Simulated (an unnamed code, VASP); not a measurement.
## CdTe in two plane-wave programs

Aim: how closely do two programs agree when they are given the same cell, functional and k mesh? The cell comes out of the VASP series on this material, whose earlier steps may have relaxed, scaled or displaced it; both programs get it as it stands.

Main program and level: unnamed code; plane waves, with VASP 6.6.1 beside it; relaxation of cell and atoms at PBE and zone-centre phonons at r2SCAN.

### 1. Set-up

The structure is cubic, space group F-43m (No. 216). Conventional cell: a = 6.615 Å, b = 6.615 Å, c = 6.615 Å, α = 90.00°, β = 90.00°, γ = 90.00°. Nearest to Te lie 4 Cd at 2.86 Å. Cd has 4 Te at 2.86 Å nearest. Farther neighbours and most contacts between anions are not listed.

### 2. VASP: relaxation of cell and atoms, PBE

The relaxed volume is the usual yardstick between codes: its relative difference is about their pressure difference at one cell divided by the bulk modulus.

Lines of VASP's logs that name or quote its potential files are left out.

INCAR

```
SYSTEM = CdTe
PREC = Accurate
ENCUT = 450
EDIFF = 1E-07
NELM = 100
ISMEAR = 0
SIGMA = 0.03
LREAL = .FALSE.
ALGO = Normal
GGA = PE
NBANDS = 15
LORBIT = 11
LWAVE = .FALSE.
LCHARG = .FALSE.
KPAR = 2
IBRION = 2
NSW = 50
ISIF = 3
EDIFFG = -0.002
```

POSCAR

```
CdTe
1.0
    0.0000000000      3.3076055527      3.3076055527
    3.3076055527      0.0000000000      3.3076055527
    3.3076055527      3.3076055527      0.0000000000
Te Cd
1 1
Direct
    0.7500000000      0.7500000000      0.7500000000
    0.0000000000      0.0000000000      0.0000000000
```

KPOINTS

```
Automatic mesh
0
Gamma
6 6 6
0 0 0
```

The projector-augmented-wave data sets are Te and Cd (PBE family, release 64).

Launch:

```sh
> mpirun -np 2 vasp_std
```

Numbers of over 12 decimals in the logs are rounded to 6 here.

The log of the run:

```text
[banner, memory and clock lines left out]
running    2 mpi-ranks, on    1 nodes
 distrk:  each k-point on    1 cores,    2 groups
 distr:  one band on    1 cores,    1 groups

 POSCAR found type information on POSCAR TeCd
 POSCAR found :  2 types and       2 ions
 LDA part: xc-table for (Slater+PW92), standard interpolation
 POSCAR, INCAR and KPOINTS ok, starting setup
 FFT: planning ... GRIDC
 FFT: planning ... GRID_SOFT
 FFT: planning ... GRID
 WAVECAR not read
 entering main loop
       N       E                     dE             d eps       ncg     rms          rms(c)
DAV:   1     0.936509494775E+02    0.93651E+02   -0.75267E+03   480   0.910E+02
DAV:   2    -0.163517030969E+01   -0.95286E+02   -0.91216E+02   585   0.235E+02
DAV:   3    -0.501024224880E+01   -0.33751E+01   -0.33703E+01   543   0.467E+01
DAV:   4    -0.504280249274E+01   -0.32560E-01   -0.32558E-01   755   0.406E+00
DAV:   5    -0.504287846073E+01   -0.75968E-04   -0.75968E-04   599   0.180E-01    0.494E+00
DAV:   6    -0.481952422558E+01    0.22335E+00   -0.39920E-01   515   0.745E+00    0.414E+00
DAV:   7    -0.480429951155E+01    0.15225E-01   -0.10709E-01   536   0.216E+00    0.163E+00
DAV:   8    -0.480524092501E+01   -0.94141E-03   -0.97801E-03   550   0.117E+00    0.468E-01
DAV:   9    -0.480560466426E+01   -0.36374E-03   -0.96865E-04   557   0.315E-01    0.993E-02
DAV:  10    -0.480566903167E+01   -0.64367E-04   -0.11262E-04   564   0.104E-01    0.533E-02
DAV:  11    -0.480571409672E+01   -0.45065E-04   -0.83775E-05   530   0.544E-02    0.358E-02
DAV:  12    -0.480571299935E+01    0.10974E-05   -0.32542E-06   608   0.136E-02    0.201E-02
DAV:  13    -0.480571286100E+01    0.13835E-06   -0.60548E-07   543   0.374E-03    0.123E-02
DAV:  14    -0.480571293181E+01   -0.70816E-07   -0.85171E-07   523   0.500E-03
   1 F= -.48057129E+01 E0= -.48057129E+01  d E =-.480571E+01
 curvature:   0.00 expect dE= 0.000E+00 dE for cont linesearch  0.000E+00
 trial: gam= 0.00000 g(F)=  0.132E-44 g(S)=  0.833E-04 ort = 0.000E+00 (trialstep = 0.100E+01)
 search vector abs. value=  0.833E-04
 bond charge predicted
       N       E                     dE             d eps       ncg     rms          rms(c)
DAV:   1    -0.480675042334E+01   -0.10376E-02   -0.19754E-02   550   0.162E+00    0.239E-01
DAV:   2    -0.480586357588E+01    0.88685E-03   -0.21954E-03   529   0.661E-01    0.764E-02
DAV:   3    -0.480576630242E+01    0.97273E-04   -0.20678E-04   557   0.142E-01    0.647E-02
DAV:   4    -0.480574769586E+01    0.18607E-04   -0.23440E-05   536   0.338E-02    0.111E-02
DAV:   5    -0.480574626632E+01    0.14295E-05   -0.25547E-06   543   0.189E-02    0.758E-03
DAV:   6    -0.480574598644E+01    0.27989E-06   -0.59945E-07   543   0.763E-03    0.187E-03
DAV:   7    -0.480574603429E+01   -0.47859E-07   -0.60971E-08   324   0.286E-03
   2 F= -.48057460E+01 E0= -.48057460E+01  d E =-.331025E-04
 trial-energy change:   -0.000033  1 .order   -0.000034   -0.000083    0.000014
 step:   0.8420(harm=  0.8533)  dis= 0.00000  next Energy=    -4.805747 (dE=-0.342E-04)
 bond charge predicted
       N       E                     dE             d eps       ncg     rms          rms(c)
DAV:   1    -0.480577207310E+01   -0.26087E-04   -0.49183E-04   536   0.256E-01    0.375E-02
DAV:   2    -0.480574897626E+01    0.23097E-04   -0.55195E-05   522   0.105E-01    0.120E-02
DAV:   3    -0.480574689757E+01    0.20787E-05   -0.51340E-06   557   0.223E-02    0.101E-02
DAV:   4    -0.480574728116E+01   -0.38360E-06   -0.57928E-07   543   0.533E-03    0.175E-03
DAV:   5    -0.480574740476E+01   -0.12360E-06   -0.57343E-08   289   0.294E-03    0.112E-03
DAV:   6    -0.480574748007E+01   -0.75306E-07   -0.20525E-08   282   0.140E-03
   3 F= -.48057475E+01 E0= -.48057475E+01  d E =-.345483E-04
 curvature:  -0.42 expect dE=-0.679E-09 dE for cont linesearch -0.679E-09
 trial: gam= 0.00000 g(F)=  0.211E-47 g(S)=  0.160E-08 ort =-0.365E-06 (trialstep = 0.968E+00)
 search vector abs. value=  0.170E-08
 reached required accuracy - stopping structural energy minimisation
```

Parts of OUTCAR (step 2):

```text
ion  position               nearest neighbor table
   1  0.750  0.750  0.750-   2 2.86   2 2.86   2 2.86   2 2.86
   2  0.000  0.000  0.000-   1 2.86   1 2.86   1 2.86   1 2.86

  LATTYP: Found a face centered cubic cell.
 ALAT       =     6.6152111054

 Subroutine GETGRP returns: Found 24 space group operations
 (whereof 24 operations were pure point group operations)

The static configuration has the point symmetry T_d .

 Found     16 irreducible k-points:

   k-points           NKPTS =     16   k-points in BZ     NKDIM =     16   number of bands    NBANDS=     15

   dimension x,y,z NGX =    32 NGY =   32 NGZ =   32
   dimension x,y,z NGXF=    64 NGYF=   64 NGZF=   64

   ENCUT  =  450.0 eV  33.07 Ry    5.75 a.u.   8.09  8.09  8.09*2*pi/ulx,y,z

   NELECT =      18.0000    total number of electrons

 k-points in reciprocal lattice and weights: Automatic mesh
   0.00000000  0.00000000  0.00000000       0.005
   0.16666667  0.00000000  0.00000000       0.037
   0.33333333  0.00000000  0.00000000       0.037
   0.50000000  0.00000000  0.00000000       0.019
   0.16666667  0.16666667  0.00000000       0.028
   0.33333333  0.16666667  0.00000000       0.111
   0.50000000  0.16666667  0.00000000       0.111
  -0.33333333  0.16666667  0.00000000       0.111
  -0.16666667  0.16666667  0.00000000       0.056
[...]
-0.33333333  0.33333333  0.16666667       0.111
  -0.33333333  0.50000000  0.16666667       0.056

 average (electrostatic) potential at core
       1 -91.7854       2 -39.4863

 E-fermi :   1.9515

 k-point     1 :       0.0000    0.0000    0.0000
  band No.  band energies     occupation
    ...
      5      -6.0817      2.00000
      6      -6.0817      2.00000
      7       1.7952      2.00000
      8       1.7952      2.00000
      9       1.7952      2.00000
     10       2.3732      0.00000
     11       6.4313      0.00000
     12       6.4313      0.00000
     13       6.4314      0.00000
     14       9.1683      0.00000
    ...

 k-point     2 :       0.1667    0.0000    0.0000
  band No.  band energies     occupation
    ...
      5      -6.0828      2.00000
      6      -6.0828      2.00000
      7       0.1349      2.00000
      8       1.5957      2.00000
      9       1.5957      2.00000
     10       3.4954      0.00000
     11       6.4905      0.00000
     12       6.7416      0.00000
     13       6.7416      0.00000
     14      10.1555      0.00000
    ...

 k-point     3 :       0.3333    0.0000    0.0000
  band No.  band energies     occupation
    ...
      5      -6.0794      2.00000
      6      -5.9777      2.00000
      7      -1.5419      2.00000
      8       1.2575      2.00000
      9       1.2575      2.00000
     10       3.6389      0.00000
     11       7.0215      0.00000
     12       7.0215      0.00000
     13       7.8827      0.00000
     14       9.8626      0.00000
    ...

  Total       -0.0001488     -0.0001488     -0.0001488     -0.0000000      0.0000000     -0.0000000
  in kB       -0.0032868     -0.0032868     -0.0032868     -0.0000000      0.0000000     -0.0000000
  external PRESSURE =      -0.0032868 kB  Pullay stress =       0.0000000 kB

  energy-cutoff  :      450.00
  volume of cell :       72.52
      direct lattice vectors                 reciprocal lattice vectors
     0.000000000  3.309884635  3.309884635    -0.151062667  0.151062667  0.151062667
     3.309884635  0.000000000  3.309884635     0.151062667 -0.151062667  0.151062667
     3.309884635  3.309884635 -0.000000000     0.151062667  0.151062667 -0.151062667

 POSITION                                       TOTAL-FORCE (eV/Angst)
 -----------------------------------------------------------------------------------
      4.96483      4.96483      4.96483        -0.000000      0.000000      0.000000
      0.00000      0.00000      0.00000         0.000000     -0.000000     -0.000000
 -----------------------------------------------------------------------------------
    total drift:                                0.000001      0.000001      0.000001

  FREE ENERGIE OF THE ION-ELECTRON SYSTEM (eV)
  ---------------------------------------------------
  free  energy   TOTEN  =        -4.8057474801 eV

  energy  without entropy=       -4.8057474801  energy(sigma->0) =       -4.80574748

 reached required accuracy - stopping structural energy minimisation

 total charge
# of ion       s       p       d       tot
------------------------------------------
    1        1.353   2.033   0.017   3.403
    2        0.461   0.283   9.533  10.277
--------------------------------------------------
tot          1.814   2.316   9.551  13.680

[... 3 further parts left out ...]
```

CONTCAR:

```
CdTe
   1.00000000000000
     0.0000000000000000    3.3098846349351034    3.3098846349351034
     3.3098846349351034    0.0000000000000000    3.3098846349351034
     3.3098846349351034    3.3098846349351034   -0.0000000000000000
  Te              Cd
     1     1
Direct
     0.7500000000000000    0.7500000000000000    0.7500000000000000
     0.0000000000000000    0.0000000000000000    0.0000000000000000
```

### 3. The unnamed code: relaxation of cell and atoms, PBE

The unnamed code runs on its default PAW (the set named soft_2) files.

The same cell, functional, mesh and smearing now go to the unnamed code, which takes its cutoff from its data sets.

input.yaml

```yaml
crystal:
  lattice:
    - [0.0, 3.3076055527, 3.3076055527]
    - [3.3076055527, 0.0, 3.3076055527]
    - [3.3076055527, 3.3076055527, 0.0]
  atoms:
    - { symbol: Te, position: [0.75, 0.75, 0.75] }
    - { symbol: Cd, position: [0.0, 0.0, 0.0] }
hamiltonian:
  xc: pbe
  pseudopotentials: { kind: paw }
kpoints:
  mp_grid: { grid: [6, 6, 6] }
scf:
  occupations: { method: gaussian, width: 0.03 }
relax:
  f_tol: 0.01
  max_steps: 60
  cell: { stress_tol: 0.05 }
output:
  forces: true
  stress: true
```

Launch:

```sh
> dft run input.yaml --threads 4 --pin off --max-ram 9216MiB --backend cpu --events-out ev --progress --plain --runs-dir out
```

The log of the run:

```text
Engine: dft, x86_64-unknown-linux-gnu
Pseudopotentials: kind: paw
Pseudopotential: Te, paw, valence charge 16, recommended cutoff 420 eV (normal), Te.paw
Pseudopotential: Cd, paw, valence charge 20, recommended cutoff 420 eV (normal), Cd.paw
Functional definition: PBE
  parameter kappa = 0.804
  parameter beta = 0.066725
  exchange = pbe_x(kappa = kappa, mu = beta*pi^2/3)
  correlation = pbe_c(beta = beta)
Crystal: 2 atoms, lattice volume = 72.372 Å³
Basis set: ecut = 420 eV, 1411 PW (Γ), exchange–correlation on 64×64×64 points (8 copies of the dense FFT grid, shifted against one another)
Bands: 22, of which v1, the nominal top of the filled ones, is band 18 counted from 1 (17 counted from 0)
Symmetry: 24 space group operations
Space group: F-43m (ITA 216), of the structure as read, at distance tolerance 4.2e-5 Å
k-points: 16 of 216 (time reversal used)
Non-local potential: Te, projectors of the file, l = 0: 2, l = 1: 2, l = 2: 2, l = 3: 2
Non-local potential: Cd, projectors of the file, l = 0: 3, l = 1: 2, l = 2: 2, l = 3: 1
PAW form: soft (Blöchl's): semilocal exchange-correlation on the pseudo side does not see the compensation charge
PAW one-centre angular grid: Te, 590 points (default); XC on 64 Gauss nodes
PAW one-centre angular grid: Cd, 590 points (default); XC on 64 Gauss nodes
Initial density: superposition of atomic densities (neutral atoms: chi_scale 0, normalization atom), corrected by the library's trained network
Initial wavefunctions: pseudopotential atomic-orbital guess
Functional: x = pbe(κ = 0.804, μ = 0.219515), c = pbe(β = 0.066725)
SCF iter   1: F=—  HF=-15235.334297 eV  |F-HF|=—  |Δ(HF+E_count)|=         —  Δρ=1.36e-3  dr2=3.42e-3  ethr=1.77e-3  ⟨swp⟩=6.2  Hψ=1675  notcnv=0
preconditioner: auto → none  [insulator: Δε(μ)=0.564 eV  Ē_g=11.171 eV  σ=0.030 eV  W_gap=1.00  n_scr=14 (ndim 8)  ℏωp=18.5 eV  f_vac=0.207  D(μ)=0.00/eV (n_scr^D=0)  ε∞_Penn≈3.7]
SCF iter   2: F=—  HF=-15235.333618 eV  |F-HF|=—  |Δ(HF+E_count)|=   6.79e-4  Δρ=5.04e-4  dr2=1.89e-4  ethr=9.49e-6  ⟨swp⟩=2.1  Hψ=689  notcnv=0
SCF iter   3: F=—  HF=-15235.333685 eV  |F-HF|=—  |Δ(HF+E_count)|=   6.72e-5  Δρ=1.82e-4  dr2=2.52e-5  ethr=5.25e-7  ⟨swp⟩=3.0  Hψ=644  notcnv=0
SCF iter   4: F=—  HF=-15235.333717 eV  |F-HF|=—  |Δ(HF+E_count)|=   3.20e-5  Δρ=8.01e-5  dr2=6.79e-6  ethr=7.00e-8  ⟨swp⟩=2.4  Hψ=566  notcnv=0
SCF iter   5: F=—  HF=-15235.333732 eV  |F-HF|=—  |Δ(HF+E_count)|=   1.46e-5  Δρ=2.26e-5  dr2=4.46e-7  ethr=1.89e-8  ⟨swp⟩=2.0  Hψ=496  notcnv=0
SCF iter   6: F=-15235.333734 eV  HF=-15235.333734 eV  |F-HF|=3.91e-8  |Δ(HF+E_count)|=   2.05e-6  Δρ=2.91e-6  dr2=7.72e-9  ethr=2.78e-10  ⟨swp⟩=5.1  Hψ=1273  notcnv=0
SCF 1 converged in 6 iterations: F = -15235.333734 eV  dr2 = 7.72e-9
  greatest PAW one-centre occupation: 1.000 electrons in one spin orbital (limit 2), on the Cd atom at site 1 (counted from 0), in its partial waves of l = 0
relax step   1: F+E_penalty+E_count = -15235.33373381 eV  Δ(F+E_penalty+E_count) = +0.000e0 eV  max|allowed force component| = 8.327e-17 eV/Å  Δτ_max = 0.0000 Å  P = +0.061 GPa  Ω = 72.372 Å³  (6 SCF iters, dr2 threshold 1.00e-7 eV, accepted)
[...]
relax step   2: F+E_penalty+E_count = -15235.33372209 eV  Δ(F+E_penalty+E_count) = +1.172e-5 eV  max|allowed force component| = 3.267e-17 eV/Å  Δτ_max = 0.0000 Å  P = -0.017 GPa  Ω = 72.533 Å³  energy of the carried Pulay correction = -3.412e-5 eV  (4 SCF iters, dr2 threshold 9.41e-9 eV, accepted)
[...]
relax step   3: F+E_penalty+E_count = -15235.33377004 eV  Δ(F+E_penalty+E_count) = -4.795e-5 eV  max|allowed force component| = 4.192e-17 eV/Å  Δτ_max = 0.0000 Å  P = -0.017 GPa  Ω = 72.533 Å³  stress off target by 1.70e-2 GPa  SCF on the basis re-selected at this cell (its energy is not comparable with the rows above)  (4 SCF iters)
basis re-selected at this cell: Δ(F+E_penalty+E_count) = -4.795e-5 eV, ΔP = -0.000 GPa vs the last step (what re-selecting the basis moved, of the pressure what is left beyond the Pulay correction that the steps carried, after the strain that the cell walked since its last selection, with what the two solves' SCF thresholds leave and, on support functions, any second-order correction that the steps lacked; it is no m [...]
SCF converged after 4 iterations
Free energy (F): -15235.333770 eV
Harris-Foulkes:  -15235.333770 eV  (|F-HF|=2.91e-11)
Internal energy: -15235.333770 eV  (E = F + TS)
E sigma→0 (E₀):  -15235.333770 eV
Fermi energy:    6.885215 eV
--- Per-component energies (eV) ---
  E_band       = -815.400029
  E_kinetic    = 684.553555
  E_local      = -5557.520208  (includes V_loc(G=0)·N_el)
  E_nonlocal   = -276.728103
  E_hartree    = 2790.100236
  E_xc         = -300.450191
  E_vxc        = -324.974819  (∫ρ·V_xc dr)
  E_paw        = -8746.062150  (= ΣΔE_a)
  E_vpaw       = -920.930775  (= ΣTr[D̂ρ^β])
  E_aug_tail   = -0.000161  (compensation charges beyond the density's cutoff)
  E_ewald      = -3829.226747
  E_smearing   = -0.000000  (= −TS)
  E_closure    = 0.000000  (closes the sum)
  Σ components = -15235.333770   (vs F -15235.333770, Δ=0.00e0)
--- Forces (eV/Å), atoms counted from 1 ---
  atom   1  Te     0.00000000    -0.00000000    -0.00000000
  atom   2  Cd    -0.00000000     0.00000000     0.00000000
  max |Σ_I F_I| component: 6.42e-17 eV/Å
--- Stress (GPa, compression-positive) ---
       -0.016958       0.000000      -0.000000
       -0.000000      -0.016958       0.000000
       -0.000000       0.000000      -0.016958
  P = ⅓ Tr σ = -0.0170 GPa (-0.170 kbar)
--- Relaxed structure (2 steps of the walk, 2 accepted, 1 SCFs on fresh bases) ---
  F+E_penalty+E_count = -15235.33377004 eV   max|allowed force component| = 4.192e-17 eV/Å   (the final SCF, on the basis selected at the relaxed cell)
  cell:  # Å, volume = 72.5331 Å³
    - [0, 3.310057, 3.310057]
    - [3.310057, 0, 3.310057]
    - [3.310057, 3.310057, 0]
  atoms:
    - { symbol: Te, position: [0.750000, 0.750000, 0.750000] }
    - { symbol: Cd, position: [0, 0, 0] }
```

Run time: 1.5 s. Hardware: 4 threads of Intel Xeon 6975P-C (Granite Rapids), shared host; peak memory 0.45 GiB.

### 4. Comparison

Known differences besides the PAW data sets themselves: both relaxations stop at a tolerance, which leaves soft axes loose, and VASP keeps its plane-wave basis; the data sets hold 36 valence electrons in the unnamed code (default PAW (the set named soft_2) files) and 18 in VASP; the cutoff is 420 eV in the unnamed code and 450 eV in VASP; VASP leaves aspherical gradient terms in its spheres out (LASPH is not set), the unnamed code keeps them; the unnamed code adds a Pulay correction to the stress that steers its cell, VASP none. Total energies have different zeros and are not compared.

The two programs side by side:

| quantity | unnamed code | VASP | difference |
| --- | --- | --- | --- |
| volume (Å³) | 72.53 | 72.52 | +0.02 % |
| edge a after relaxation, in the typed setting (Å) | 4.681 | 4.681 | +0.00 % |

The walks stopped with -0.02 GPa left in the unnamed code and 0.00 GPa in VASP; each walk ends within a tolerance, so the volume difference is uncertain by about these residues over the bulk modulus, most in soft cells.

(Part 1 of 2 ends here.)

[Lines on the potential files, build, host, timing and source positions are cut from VASP's logs without a mark.]

[Logs are printed without paths, hosts, clocks, repeated set-up lines and the standing remarks that a program may print on its own settings, such as how far it seeks lower states.]

[Hosts, paths, dates, database ids (printed as entryN), source tags and the programs' standing remarks are cut or masked in the printed files.]
